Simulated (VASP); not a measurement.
# MgAu (P1) in VASP: notebook

Runs on MgAu. Level: PBEsol. Tasks: single point.

Program: VASP 6.6.1. These are calculated values, not measurements. Logs are shortened: lines on timing, memory, paths and dates and some standing lists are left out, and cuts for length are marked.

## (1) The cell of the first run

The typed cell holds 4 atoms: a = 6.518 Å, b = 3.259 Å, c = 3.259 Å, α = 90.00°, β = 90.00°, γ = 90.00°.

## (2) Single point, PBEsol

INCAR

```
PREC = Accurate
ENCUT = 520
EDIFF = 1E-6
ISMEAR = -1
SIGMA = 0.08
LREAL = False
LASPH = True
NELM = 80
ALGO = Normal
ISIF = 2
LWAVE = False
LCHARG = False
GGA = PS
NBANDS = 21
```

KPOINTS

```
Automatic mesh
0
Gamma
  3 6 6
```

POSCAR

```
MgAu
1.0
    6.5180000000      0.0000000000      0.0000000000
    0.0000000000      3.2590000000      0.0000000000
    0.0000000000      0.0000000000      3.2590000000
Mg Au
2 2
Direct
    0.2430922062      0.5137195459      0.4915250077
    0.7390158024      0.5052270635      0.5048659098
    0.0015211721     -0.0072246088     -0.0025219392
    0.5006867137      0.0048867751      0.0029671678
```

Potentials or basis: VASP PAW PBE potentials, release 64 (Mg, Au).

The run is started by

```bash
> cat potpaw_PBE.64/Mg/POTCAR potpaw_PBE.64/Au/POTCAR > POTCAR
> mpirun -np 1 vasp_std > vasp.out
```

OUTCAR:

```text
PREC = Accurate
   ENCUT = 520
   EDIFF = 1E-6
   ISMEAR = -1
   LREAL = False
   LASPH = True
   NELM = 80
   ISIF = 2
   GGA = PS

 ion  position               nearest neighbor table
   1  0.243  0.514  0.492-   3 2.74   3 2.76   4 2.81   3 2.82   3 2.84   4 2.85   4 2.86   4 2.89
                             2 3.23   2 3.29
   2  0.739  0.505  0.505-   4 2.77   4 2.78   4 2.78   4 2.78   3 2.83   3 2.86   3 2.88   3 2.91
                             1 3.23   1 3.29
   3  0.002  0.993  0.997-   1 2.74   1 2.76   1 2.82   2 2.83   1 2.84   2 2.86   2 2.88   2 2.91
                             4 3.25   4 3.26
   4  0.501  0.005  0.003-   2 2.77   2 2.78   2 2.78   2 2.78   1 2.81   1 2.85   1 2.86   1 2.89
                             3 3.25   3 3.26

  LATTYP: Found a simple tetragonal cell.
 ALAT       =     3.2590000000
 C/A-ratio  =     2.0000000000

  Lattice vectors:

 A1 = (   0.0000000000,   3.2590000000,   0.0000000000)
 A2 = (   0.0000000000,   0.0000000000,   3.2590000000)
 A3 = (   6.5180000000,   0.0000000000,   0.0000000000)

Analysis of symmetry for initial positions (statically):
=====================================================================
 Subroutine PRICEL returns:
 Original cell was already a primitive cell.

 Routine SETGRP: Setting up the symmetry group for a
 simple tetragonal supercell.

 Subroutine GETGRP returns: Found  1 space group operations
 (whereof  1 operations were pure point group operations)
 out of a pool of 16 trial point group operations.

The static configuration has the point symmetry C_1 .

Analysis of symmetry for dynamics (positions and initial velocities):
=====================================================================
 Subroutine PRICEL returns:
 Original cell was already a primitive cell.

 Routine SETGRP: Setting up the symmetry group for a
 simple tetragonal supercell.

 Subroutine GETGRP returns: Found  1 space group operations
 (whereof  1 operations were pure point group operations)
 out of a pool of 16 trial point group operations.

The dynamic configuration has the point symmetry C_1 .

 Subroutine INISYM returns: Found  1 space group operations
 (whereof  1 operations are pure point group operations),
 and found     1 'primitive' translations

----------------------------------------------------------------------------------------

                                     Primitive cell

  volume of cell :      69.2282

  direct lattice vectors                    reciprocal lattice vectors
     6.518000000  0.000000000  0.000000000     0.153421295  0.000000000  0.000000000
     0.000000000  3.259000000  0.000000000     0.000000000  0.306842590  0.000000000
     0.000000000  0.000000000  3.259000000     0.000000000  0.000000000  0.306842590

  length of vectors
     6.518000000  3.259000000  3.259000000     0.153421295  0.306842590  0.306842590

  position of ions in fractional coordinates (direct lattice)
     0.243092206  0.513719546  0.491525008
     0.739015802  0.505227064  0.504865910
     0.001521172  0.992775391  0.997478061
     0.500686714  0.004886775  0.002967168

  ion indices of the primitive-cell ions
   primitive index   ion index
                 1           1
                 2           2
                 3           3
                 4           4

----------------------------------------------------------------------------------------

 KPOINTS: Automatic mesh

Automatic generation of k-mesh.
 Grid dimensions read from file:
 generate k-points for:    3    6    6

 Generating k-lattice:

  Cartesian coordinates                     Fractional coordinates (reciprocal lattice)
     0.051140432  0.000000000  0.000000000     0.333333333  0.000000000  0.000000000
     0.000000000  0.051140432  0.000000000     0.000000000  0.166666667  0.000000000
     0.000000000  0.000000000  0.051140432     0.000000000  0.000000000  0.166666667

  Length of vectors
     0.051140432  0.051140432  0.051140432

  Shift w.r.t. Gamma in fractional coordinates (k-lattice)
     0.000000000  0.000000000  0.000000000

 Subroutine IBZKPT returns following result:
 ===========================================

 Found     56 irreducible k-points:

 Following reciprocal coordinates:
            Coordinates               Weight
  0.000000  0.000000  0.000000      1.000000
  0.333333  0.000000  0.000000      2.000000
  0.000000  0.166667  0.000000      2.000000
  0.000000  0.000000  0.166667      2.000000
  0.333333  0.166667  0.000000      2.000000
  0.333333  0.000000  0.166667      2.000000
[... 16 lines left out ...]
  0.333333 -0.166667 -0.166667      2.000000
  0.333333  0.166667 -0.166667      2.000000
 [... further k-points ...]
   k-points           NKPTS =     56   k-points in BZ     NKDIM =     56   number of bands    NBANDS=     21
   number of dos      NEDOS =    301   number of ions     NIONS =      4
   total plane-waves  NPLWV =  27648
   dimension x,y,z NGX =    48 NGY =   24 NGZ =   24
   dimension x,y,z NGXF=    96 NGYF=   48 NGZF=   48
   ions per type =               2   2
   NGX,Y,Z   is equivalent  to a cutoff of  12.24, 12.24, 12.24 a.u.
   NGXF,Y,Z  is equivalent  to a cutoff of  24.49, 24.49, 24.49 a.u.
 SYSTEM =  unknown system
   PREC   = accura    normal or accurate (medium, high low for compatibility)
   ISTART =      0    job   : 0-new  1-cont  2-samecut
   ICHARG =      2    charge: 1-file 2-atom 10-const
   ISPIN  =      1    spin polarized calculation?
   LNONCOLLINEAR =      F non collinear calculations
   LSORBIT =      F    spin-orbit coupling
   LASPH  =      T    aspherical Exc in radial PAW
   ENCUT  =  520.0 eV  38.22 Ry    6.18 a.u.  12.12  6.06  6.06*2*pi/ulx,y,z
   NELM   =     80;   NELMIN=  2; NELMDL= -5     # of ELM steps
   EDIFF  = 0.1E-05   stopping-criterion for ELM
   LREAL  =      F    real-space projection
   EDIFFG = 0.1E-04   stopping-criterion for IOM
   NSW    =      0    number of steps for IOM
   IBRION =     -1    ionic relax: 0-MD 1-quasi-New 2-CG
   NFREE  =      0    steps in history (QN), initial steepest desc. (CG)
   ISIF   =      2    stress and relaxation
   ISYM   =      2    0-nonsym 1-usesym 2-fastsym
   POTIM  = 0.5000    time-step for ionic-motion
   TEBEG  =    0.0;   TEEND  =   0.0 temperature during run
   PSTRESS=    0.0 pullay stress
   NELECT =      26.0000    total number of electrons
   NUPDOWN=      -1.0000    fix difference up-down
   EMIN   =  10.00;   EMAX   =-10.00  energy-range for DOS
   EFERMI =   0.00;   METHOD = LEGACY
   ISMEAR =    -1;   SIGMA  =   0.08  broadening in eV -4-tet -1-fermi 0-gaus
   EFERMI_NEDOS =   21; number of points for ismear=-14 and -15
   IALGO  =     38    algorithm
   IMIX   =      4    mixing-type and parameters
     AMIX     =   0.40;   BMIX     =  1.00
     AMIX_MAG =   1.60;   BMIX_MAG =  1.00
  volume/ion in A,a.u.               =      17.31       116.79
  Fermi-wavevector in a.u.,A,eV,Ry     =   1.181150  2.232049 18.981685  1.395114
  Thomas-Fermi vector in A             =   2.317429
   LORBIT       =      0    0 simple, 1 ext, 2 COOP (PROOUT), +10 PAW based schemes
   GGA     = PS    functional components
   LHFCALC =     F    Hartree Fock is set to
   AEXX    =    0.0000 exact exchange contribution
   IVDW    =     0    specifies the selected vdW correction
   LEPSILON=     F    determine dielectric tensor
   LRPA    =     F    only Hartree local field effects (RPA)
 non-spin polarized calculation
  energy-cutoff  :      520.00
  volume of cell :       69.23
 maximum number of plane-waves:      1884
   NGX = 25   NGY = 13   NGZ = 13

 number of electron      25.9999997 magnetization

 Free energy of the ion-electron system (eV)
  ---------------------------------------------------
  ext. energy  EPLUGINS =         0.00000000
  ---------------------------------------------------
  free energy    TOTEN  =       -13.62626226 eV

  energy without entropy =      -13.59378533  energy(sigma->0) =      -13.61002380

 E-fermi :   6.7806     XC(G=0): -11.1199

 val. band max:        6.6032159136   @ k =   0.0000  -0.3333   0.1667
 cond. band min:       6.8081845830   @ k =   0.3333   0.3333   0.5000
 fundamental gap:      0.2049686695
 Fermi energy:         6.7805683901

 k-point     1 :       0.0000    0.0000    0.0000
  band No.  band energies     occupation
      1      -2.4163      2.00000
      2      -0.1531      2.00000
      3       0.9247      2.00000
      4       0.9305      2.00000
      5       1.2155      2.00000
      6       2.0027      2.00000
[... 13 lines left out ...]
     20      15.6776      0.00000
     21      15.7076      0.00000

 k-point     2 :       0.3333    0.0000    0.0000
  band No.  band energies     occupation
      1      -1.9816      2.00000
      2      -0.8857      2.00000
      3       0.9909      2.00000
      4       1.1363      2.00000
      5       1.1437      2.00000
      6       1.7128      2.00000
[... 13 lines left out ...]
     20      15.3104      0.00000
     21      16.4946      0.00000

 k-point     3 :       0.0000    0.1667    0.0000
  band No.  band energies     occupation
      1      -1.9805      2.00000
      2       0.2562      2.00000
      3       0.9978      2.00000
      4       1.1333      2.00000
      5       1.2325      2.00000
      6       1.4366      2.00000
[... 13 lines left out ...]
     20      16.0916      0.00000
     21      16.4898      0.00000
[... 457 lines left out ...]
 k-point    23 :       0.3333   -0.1667   -0.1667
  band No.  band energies     occupation
      1      -1.1221      2.00000
      2      -0.0845      2.00000
      3       1.3378      2.00000
      4       1.3430      2.00000
      5       1.4773      2.00000
      6       1.5314      2.00000
[... 13 lines left out ...]
     20      16.8427      0.00000
     21      17.7397      0.00000

 k-point    24 :       0.3333    0.1667   -0.1667
  band No.  band energies     occupation
      1      -1.1223      2.00000
      2      -0.0840      2.00000
      3       1.3373      2.00000
      4       1.3426      2.00000
      5       1.4779      2.00000
      6       1.5319      2.00000
[... 13 lines left out ...]
     20      16.8382      0.00000
     21      17.7382      0.00000

 [... further k-points ...]

------------------------ aborting loop because EDIFF is reached ----------------------------------------

  FORCE on cell =-STRESS in cart. coord.  units (eV):
  Direction    XX          YY          ZZ          XY          YZ          ZX
  --------------------------------------------------------------------------------------
  -------------------------------------------------------------------------------------
  Total        0.0904574      0.1139654      0.1264163     -0.0581071     -0.0134471      0.0047104
  in kB        2.0934946      2.6375501      2.9257054     -1.3447958     -0.3112109      0.1090152
  external PRESSURE =       2.5522500 kB  Pullay stress =       0.0000000 kB

 VOLUME and BASIS-vectors are now :
 -----------------------------------------------------------------------------
  energy-cutoff  :      520.00
  volume of cell :       69.23
      direct lattice vectors                 reciprocal lattice vectors
     6.518000000  0.000000000  0.000000000     0.153421295  0.000000000  0.000000000
     0.000000000  3.259000000  0.000000000     0.000000000  0.306842590  0.000000000
     0.000000000  0.000000000  3.259000000     0.000000000  0.000000000  0.306842590

 POSITION                                       TOTAL-FORCE (eV/Angst)
 -----------------------------------------------------------------------------------
      1.58448      1.67421      1.60188         0.142151     -0.183483      0.103174
      4.81691      1.64653      1.64536         0.302242     -0.048699     -0.054873
      0.00991      3.23545      3.25078        -0.236045      0.187460     -0.007965
      3.26348      0.01593      0.00967        -0.208348      0.044723     -0.040336
 -----------------------------------------------------------------------------------
    total drift:                               -0.000143      0.000179     -0.000022

  FREE ENERGIE OF THE ION-ELECTRON SYSTEM (eV)
  ---------------------------------------------------
  free  energy   TOTEN  =       -13.6262622622 eV

  energy  without entropy=      -13.5937853294  energy(sigma->0) =      -13.61002380
```

It took 69 s on 1 thread of Intel Xeon 8259CL, shared host; peak memory 0.22 GiB.

Results:

* Free energy: -13.6263 eV
* Pressure: 0.3 GPa
* Largest force: 0.311 eV/Å
* Band gap on the k mesh: zero (bands 13 and 14 overlap by 3.02 eV)

Forces on the atoms (eV/Å):
```
Mg   0.142 -0.183  0.103
Mg   0.302 -0.049 -0.055
Au  -0.236  0.187 -0.008
Au  -0.208  0.045 -0.040
```

Caveat: the PAW data sets were made with another functional, which shifts forces and pressure a little; spin-orbit coupling is left out, which moves the levels of the heavy elements.

## (3) Single point, PBEsol

INCAR

```
SYSTEM = MgAu
  PREC = Accurate
  ENCUT = 520
  EDIFF = 1E-6
  ISMEAR = -1
  SIGMA = 0.08
  LREAL = .False.
  LASPH = .True.
  NELM = 80
  ALGO = Normal
  ISIF = 2
  LWAVE = .False.
  LCHARG = .True.
  GGA = PS
  LELF = .True.
  LVHAR = .True.
  NBANDS = 21
```

KPOINTS

```
Automatic mesh
0
Gamma
  3 6 6
  0 0 0
```

POSCAR

```
MgAu
1.0
    6.5180000000      0.0000000000      0.0000000000
    0.0000000000      3.2590000000      0.0000000000
    0.0000000000      0.0000000000      3.2590000000
Mg Au
2 2
Direct
    0.2381261123      0.5224940166      0.4857974839
    0.7320385087      0.5091825713      0.5082862841
    0.0026511200     -0.0138217245     -0.0050721080
    0.5010305308      0.0099128567      0.0058020865
```

Potentials or basis: VASP PAW PBE potentials, release 64 (Mg, Au).

The run is started by

```bash
> cat potpaw_PBE.64/Mg/POTCAR potpaw_PBE.64/Au/POTCAR > POTCAR
> mpirun -np 1 vasp_std > vasp.out
```

Run time: 65 s. Hardware: 1 thread of Intel Xeon 8259CL, shared host; peak memory 0.22 GiB.

The run converged. Its results:

| Quantity | Value |
| --- | --- |
| Free energy | -13.5822 eV |
| Pressure | 0.7 GPa |
| Largest force | 0.536 eV/Å |
| Band gap on the k mesh | zero (bands 13 and 14 overlap by 3.02 eV) |

Forces on the atoms (eV/Å):
```
Mg   0.272 -0.327  0.171
Mg   0.481 -0.067 -0.085
Au  -0.409  0.345 -0.022
Au  -0.344  0.049 -0.064
```

Stress tensor (GPa, compression positive):
```
 0.53 -0.38  0.04
-0.38  0.66 -0.08
 0.04 -0.08  0.77
```

Levels at points of the mesh, in eV from the Fermi level:
| k point | band 10 | band 11 | band 12 | band 13 | band 14 | band 15 | band 16 | band 17 |
| --- | --- | --- | --- | --- | --- | --- | --- | --- |
| (0.00, 0.00, 0.00) | -4.09 | -4.08 | -3.98 | -2.59 | 5.37 | 5.38 | 5.39 | 7.48 |
| (0.00, 0.50, 0.00) | -4.00 | -3.35 | -2.60 | -1.37 | -1.37 | -0.63 | 3.94 | 7.48 |
| (0.00, 0.00, 0.50) | -3.99 | -3.35 | -2.60 | -1.37 | -1.37 | -0.64 | 3.94 | 7.47 |
| (0.00, 0.50, 0.50) | -3.29 | -1.37 | -1.37 | -0.65 | 1.89 | 1.90 | 1.92 | 2.53 |

Caveat: the PAW data sets were made with another functional, which shifts forces and pressure a little; spin-orbit coupling is left out, which moves the levels of the heavy elements.
